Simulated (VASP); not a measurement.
# Ti2Ag in VASP: work function with PBE

Aim: the work function of Ti2Ag with PBE.

All numbers are computed with VASP 6.6.1; they aren't measurements. Logs are shortened: lines on timing, memory, paths and dates and some standing lists are left out, and cuts for length are marked.

## 1. The cell of the first run

The cell holds a slab with vacuum, 6 atoms: a = 2.945 Å, b = 2.945 Å, c = 24.968 Å, α = 90.00°, β = 90.00°, γ = 90.00°.

## 2. Work function, PBE (the (0 0 1) slab of Ti2Ag, cut from the database cell, not relaxed)

INCAR reads:

```
SYSTEM = Ti2Ag
PREC = Accurate ; ENCUT = 520
EDIFF = 1E-6 ; ISMEAR = 0
SIGMA = 0.05 ; LREAL = .False.
LASPH = .True. ; NELM = 80
ALGO = Fast ; ISIF = 2
LWAVE = .False. ; LCHARG = .True.
LDIPOL = .True. ; IDIPOL = 3
DIPOL = 0.5 0.5 0.500 ; GGA = PE
LELF = .True. ; LVHAR = .True.
LVACPOTAV = .True.
```

KPOINTS reads:

```
regular mesh
0
Gamma
  9 9 1
  0 0 0
```

POSCAR reads:

```
Ti2Ag
1.0
    2.9453282400      0.0000000000      0.0000000000
    0.0000000000      2.9453282400      0.0000000000
    0.0000000000      0.0000000000     24.9678121088
Ti Ag
4 2
Direct
    0.0000000000      0.0000000000      0.3003867526
    0.0000000000      0.0000000000      0.4628300705
    0.5000000000      0.5000000000      0.5371699295
    0.5000000000      0.5000000000      0.6996132474
    0.5000000000      0.5000000000      0.3816084116
    0.0000000000      0.0000000000      0.6183915884
```

Potentials or basis: VASP PAW PBE potentials, release 64 (Ti_sv, Ag).

On the command line:

```console
> cat potpaw_PBE.64/Ti_sv/POTCAR potpaw_PBE.64/Ag/POTCAR > POTCAR
> mpirun -np 1 vasp_std > vasp.out
```

OUTCAR:

```text
SYSTEM = Ti2Ag
   PREC = Accurate
   ENCUT = 520
   EDIFF = 1E-6
   ISMEAR = 0
   LREAL = .False.
   LASPH = .True.
   NELM = 80
   ISIF = 2
   GGA = PE

 ion  position               nearest neighbor table
   1  0.000  0.000  0.300-   5 2.91   5 2.91   5 2.91   5 2.91
   2  0.000  0.000  0.463-   3 2.79   3 2.79   3 2.79   3 2.79   5 2.91   5 2.91   5 2.91   5 2.91

   3  0.500  0.500  0.537-   2 2.79   2 2.79   2 2.79   2 2.79   6 2.91   6 2.91   6 2.91   6 2.91

   4  0.500  0.500  0.700-   6 2.91   6 2.91   6 2.91   6 2.91
   5  0.500  0.500  0.382-   2 2.91   2 2.91   2 2.91   2 2.91   1 2.91   1 2.91   1 2.91   1 2.91

   6  0.000  0.000  0.618-   3 2.91   3 2.91   3 2.91   3 2.91   4 2.91   4 2.91   4 2.91   4 2.91

  LATTYP: Found a simple tetragonal cell.
 ALAT       =     2.9453282400
 C/A-ratio  =     8.4770898434

  Lattice vectors:

 A1 = (   2.9453282400,   0.0000000000,   0.0000000000)
 A2 = (   0.0000000000,   2.9453282400,   0.0000000000)
 A3 = (   0.0000000000,   0.0000000000,  24.9678121088)

Analysis of symmetry for initial positions (statically):
=====================================================================
 Subroutine PRICEL returns:
 Original cell was already a primitive cell.

 Routine SETGRP: Setting up the symmetry group for a
 simple tetragonal supercell.

 Subroutine GETGRP returns: Found 16 space group operations
 (whereof  8 operations were pure point group operations)
 out of a pool of 16 trial point group operations.

The static configuration has the point symmetry C_4v.
 The point group associated with its full space group is D_4h.

Analysis of symmetry for dynamics (positions and initial velocities):
=====================================================================
 Subroutine PRICEL returns:
 Original cell was already a primitive cell.

 Routine SETGRP: Setting up the symmetry group for a
 simple tetragonal supercell.

 Subroutine GETGRP returns: Found 16 space group operations
 (whereof  8 operations were pure point group operations)
 out of a pool of 16 trial point group operations.

The dynamic configuration has the point symmetry C_4v.
 The point group associated with its full space group is D_4h.

 Subroutine INISYM returns: Found 16 space group operations
 (whereof  8 operations are pure point group operations),
 and found     1 'primitive' translations

----------------------------------------------------------------------------------------

                                     Primitive cell

  volume of cell :     216.5947

  direct lattice vectors                    reciprocal lattice vectors
     2.945328240  0.000000000  0.000000000     0.339520732  0.000000000  0.000000000
     0.000000000  2.945328240  0.000000000     0.000000000  0.339520732  0.000000000
     0.000000000  0.000000000 24.967812109     0.000000000  0.000000000  0.040051567

  length of vectors
     2.945328240  2.945328240 24.967812109     0.339520732  0.339520732  0.040051567

  position of ions in fractional coordinates (direct lattice)
     0.000000000  0.000000000  0.300386753
     0.000000000  0.000000000  0.462830070
     0.500000000  0.500000000  0.537169930
     0.500000000  0.500000000  0.699613247
     0.500000000  0.500000000  0.381608412
     0.000000000  0.000000000  0.618391588

  ion indices of the primitive-cell ions
   primitive index   ion index
                 1           1
                 2           2
                 3           3
                 4           4
                 5           5
                 6           6

----------------------------------------------------------------------------------------

 KPOINTS: regular mesh

Automatic generation of k-mesh.
 Grid dimensions read from file:
 generate k-points for:    9    9    1

 Generating k-lattice:

  Cartesian coordinates                     Fractional coordinates (reciprocal lattice)
     0.037724526  0.000000000  0.000000000     0.111111111  0.000000000  0.000000000
     0.000000000  0.037724526  0.000000000     0.000000000  0.111111111  0.000000000
     0.000000000  0.000000000  0.040051567     0.000000000  0.000000000  1.000000000

  Length of vectors
     0.037724526  0.037724526  0.040051567

  Shift w.r.t. Gamma in fractional coordinates (k-lattice)
     0.000000000  0.000000000  0.000000000

 Subroutine IBZKPT returns following result:
 ===========================================

 Found     15 irreducible k-points:

 Following reciprocal coordinates:
            Coordinates               Weight
  0.000000  0.000000  0.000000      1.000000
  0.111111  0.000000  0.000000      4.000000
  0.222222  0.000000  0.000000      4.000000
  0.333333  0.000000  0.000000      4.000000
  0.444444  0.000000  0.000000      4.000000
  0.111111  0.111111  0.000000      4.000000
  0.222222  0.111111  0.000000      8.000000
  0.333333  0.111111  0.000000      8.000000
  0.444444  0.111111  0.000000      8.000000
  0.222222  0.222222  0.000000      4.000000
  0.333333  0.222222  0.000000      8.000000
  0.444444  0.222222  0.000000      8.000000
  0.333333  0.333333  0.000000      4.000000
  0.444444  0.333333  0.000000      8.000000
  0.444444  0.444444  0.000000      4.000000
   k-points           NKPTS =     15   k-points in BZ     NKDIM =     15   number of bands    NBANDS=     42
   number of dos      NEDOS =    301   number of ions     NIONS =      6
   total plane-waves  NPLWV = 110592
   dimension x,y,z NGX =    24 NGY =   24 NGZ =  192
   dimension x,y,z NGXF=    48 NGYF=   48 NGZF=  384
   ions per type =               4   2
   NGX,Y,Z   is equivalent  to a cutoff of  13.55, 13.55, 12.78 a.u.
   NGXF,Y,Z  is equivalent  to a cutoff of  27.09, 27.09, 25.57 a.u.
 SYSTEM =  Ti2Ag
   PREC   = accura    normal or accurate (medium, high low for compatibility)
   ISTART =      0    job   : 0-new  1-cont  2-samecut
   ICHARG =      2    charge: 1-file 2-atom 10-const
   ISPIN  =      1    spin polarized calculation?
   LNONCOLLINEAR =      F non collinear calculations
   LSORBIT =      F    spin-orbit coupling
   LASPH  =      T    aspherical Exc in radial PAW
   ENCUT  =  520.0 eV  38.22 Ry    6.18 a.u.   5.48  5.48 46.42*2*pi/ulx,y,z
   NELM   =     80;   NELMIN=  2; NELMDL= -5     # of ELM steps
   EDIFF  = 0.1E-05   stopping-criterion for ELM
   LREAL  =      F    real-space projection
   EDIFFG = 0.1E-04   stopping-criterion for IOM
   NSW    =      0    number of steps for IOM
   IBRION =     -1    ionic relax: 0-MD 1-quasi-New 2-CG
   NFREE  =      0    steps in history (QN), initial steepest desc. (CG)
   ISIF   =      2    stress and relaxation
   ISYM   =      2    0-nonsym 1-usesym 2-fastsym
   POTIM  = 0.5000    time-step for ionic-motion
   TEBEG  =    0.0;   TEEND  =   0.0 temperature during run
   PSTRESS=    0.0 pullay stress
   NELECT =      70.0000    total number of electrons
   NUPDOWN=      -1.0000    fix difference up-down
   EMIN   =  10.00;   EMAX   =-10.00  energy-range for DOS
   EFERMI =   0.00;   METHOD = LEGACY
   ISMEAR =     0;   SIGMA  =   0.05  broadening in eV -4-tet -1-fermi 0-gaus
   EFERMI_NEDOS =   21; number of points for ismear=-14 and -15
   IALGO  =     68    algorithm
   IMIX   =      4    mixing-type and parameters
     AMIX     =   0.40;   BMIX     =  1.00
     AMIX_MAG =   1.60;   BMIX_MAG =  1.00
  volume/ion in A,a.u.               =      36.10       243.61
  Fermi-wavevector in a.u.,A,eV,Ry     =   1.123462  2.123034 17.172809  1.262166
  Thomas-Fermi vector in A             =   2.260128
   LORBIT       =      0    0 simple, 1 ext, 2 COOP (PROOUT), +10 PAW based schemes
   GGA     = PE    functional components
   LHFCALC =     F    Hartree Fock is set to
   AEXX    =    0.0000 exact exchange contribution
   IVDW    =     0    specifies the selected vdW correction
   LEPSILON=     F    determine dielectric tensor
   LRPA    =     F    only Hartree local field effects (RPA)
 non-spin polarized calculation
 RMM-DIIS sequential band-by-band and
 Gauss-broadening in eV      SIGMA  =   0.05
  energy-cutoff  :      520.00
  volume of cell :      216.59
 maximum number of plane-waves:      5883
 NGX is ok and might be reduce to    24
   NGX = 11   NGY = 11   NGZ = 93

 dipolmoment           0.000000      0.000000      0.000000 electrons x Angstroem

 number of electron      69.9999989 magnetization

 dipolmoment           0.000000      0.000000     -0.000000 electrons x Angstroem

 Free energy of the ion-electron system (eV)
  ---------------------------------------------------
  ext. energy  EPLUGINS =         0.00000000
  ---------------------------------------------------
  free energy    TOTEN  =       -34.17182205 eV

  energy without entropy =      -34.15932814  energy(sigma->0) =      -34.16557509

 E-fermi :   2.2111     XC(G=0):  -6.4866

 val. band max:        2.2025684317   @ k =   0.2222   0.2222   0.0000
 cond. band min:       2.2182625720   @ k =   0.3333   0.0000   0.0000
 fundamental gap:      0.0156941403
 Fermi energy:         2.2110946342

 k-point     1 :       0.0000    0.0000    0.0000
  band No.  band energies     occupation
      1     -55.0028      2.00000
      2     -55.0028      2.00000
      3     -54.7479      2.00000
      4     -54.6211      2.00000
      5     -31.4492      2.00000
      6     -31.4491      2.00000
[... 34 lines left out ...]
     41       3.3872      0.00000
     42       4.0823      0.00000

 k-point     2 :       0.1111    0.0000    0.0000
  band No.  band energies     occupation
      1     -54.9988      2.00000
      2     -54.9988      2.00000
      3     -54.7401      2.00000
      4     -54.6208      2.00000
      5     -31.4453      2.00000
      6     -31.4452      2.00000
[... 34 lines left out ...]
     41       3.4136      0.00000
     42       3.4486      0.00000

 k-point     3 :       0.2222    0.0000    0.0000
  band No.  band energies     occupation
      1     -54.9887      2.00000
      2     -54.9887      2.00000
      3     -54.7188      2.00000
      4     -54.6214      2.00000
      5     -31.4353      2.00000
      6     -31.4353      2.00000
[... 34 lines left out ...]
     41       3.3152      0.00000
     42       3.7205      0.00000

 k-point     4 :       0.3333    0.0000    0.0000
  band No.  band energies     occupation
      1     -54.9773      2.00000
      2     -54.9773      2.00000
      3     -54.6903      2.00000
      4     -54.6265      2.00000
      5     -31.4240      2.00000
      6     -31.4240      2.00000
[... 439 lines left out ...]
     41       3.8713      0.00000
     42       4.1531      0.00000

 k-point    14 :       0.4444    0.3333    0.0000
  band No.  band energies     occupation
      1     -54.9450      2.00000
      2     -54.9450      2.00000
      3     -54.6307      2.00000
      4     -54.6196      2.00000
      5     -31.3930      2.00000
      6     -31.3930      2.00000
[... 34 lines left out ...]
     41       4.0380      0.00000
     42       4.1500      0.00000

 k-point    15 :       0.4444    0.4444    0.0000
  band No.  band energies     occupation
      1     -54.9377      2.00000
      2     -54.9377      2.00000
      3     -54.6196      2.00000
      4     -54.6157      2.00000
      5     -31.3860      2.00000
      6     -31.3860      2.00000
[... 34 lines left out ...]
     41       4.5641      0.00000
     42       4.6219      0.00000

------------------------ aborting loop because EDIFF is reached ----------------------------------------

  FORCE on cell =-STRESS in cart. coord.  units (eV):
  Direction    XX          YY          ZZ          XY          YZ          ZX
  --------------------------------------------------------------------------------------
  -------------------------------------------------------------------------------------
  Total       -3.5354040     -3.5354040     -0.1153705      0.0000000      0.0000000     -0.0000000
  in kB      -26.1518090    -26.1518090     -0.8534097      0.0000000      0.0000000     -0.0000000
  external PRESSURE =     -17.7190092 kB  Pullay stress =       0.0000000 kB

 VOLUME and BASIS-vectors are now :
 -----------------------------------------------------------------------------
  energy-cutoff  :      520.00
  volume of cell :      216.59
      direct lattice vectors                 reciprocal lattice vectors
     2.945328240  0.000000000  0.000000000     0.339520732  0.000000000  0.000000000
     0.000000000  2.945328240  0.000000000     0.000000000  0.339520732  0.000000000
     0.000000000  0.000000000 24.967812109     0.000000000  0.000000000  0.040051567

 POSITION                                       TOTAL-FORCE (eV/Angst)
 -----------------------------------------------------------------------------------
      0.00000      0.00000      7.50000         0.000000      0.000000      0.077867
      0.00000      0.00000     11.55585         0.000000      0.000000      0.003928
      1.47266      1.47266     13.41196         0.000000     -0.000000     -0.003928
      1.47266      1.47266     17.46781         0.000000      0.000000     -0.077867
      1.47266      1.47266      9.52793         0.000000      0.000000     -0.115365
      0.00000      0.00000     15.43988         0.000000     -0.000000      0.115365
 -----------------------------------------------------------------------------------
    total drift:                                0.000000     -0.000000     -0.000000

  FREE ENERGIE OF THE ION-ELECTRON SYSTEM (eV)
  ---------------------------------------------------
  free  energy   TOTEN  =       -34.1718220463 eV

  energy  without entropy=      -34.1593281363  energy(sigma->0) =      -34.16557509

 vacuum level on the upper side and lower side of the slab         6.039         6.039
```

It took 5.3 min on 1 thread of Intel Xeon 6975P-C (Granite Rapids), shared host; peak memory 0.4 GiB.

What came out:

```
Free energy                     : -34.1718 eV
Largest force                   : 0.115 eV/Å
Band gap on the k mesh          : none (metal or under the smearing width)
Work function of the upper face : 3.83 eV
Work function of the lower face : 3.83 eV
```

Forces on the atoms (eV/Å):
```
Ti   0.000  0.000  0.078
Ti   0.000  0.000  0.004
Ti   0.000  0.000 -0.004
Ti   0.000  0.000 -0.078
Ag   0.000  0.000 -0.115
Ag   0.000  0.000  0.115
```
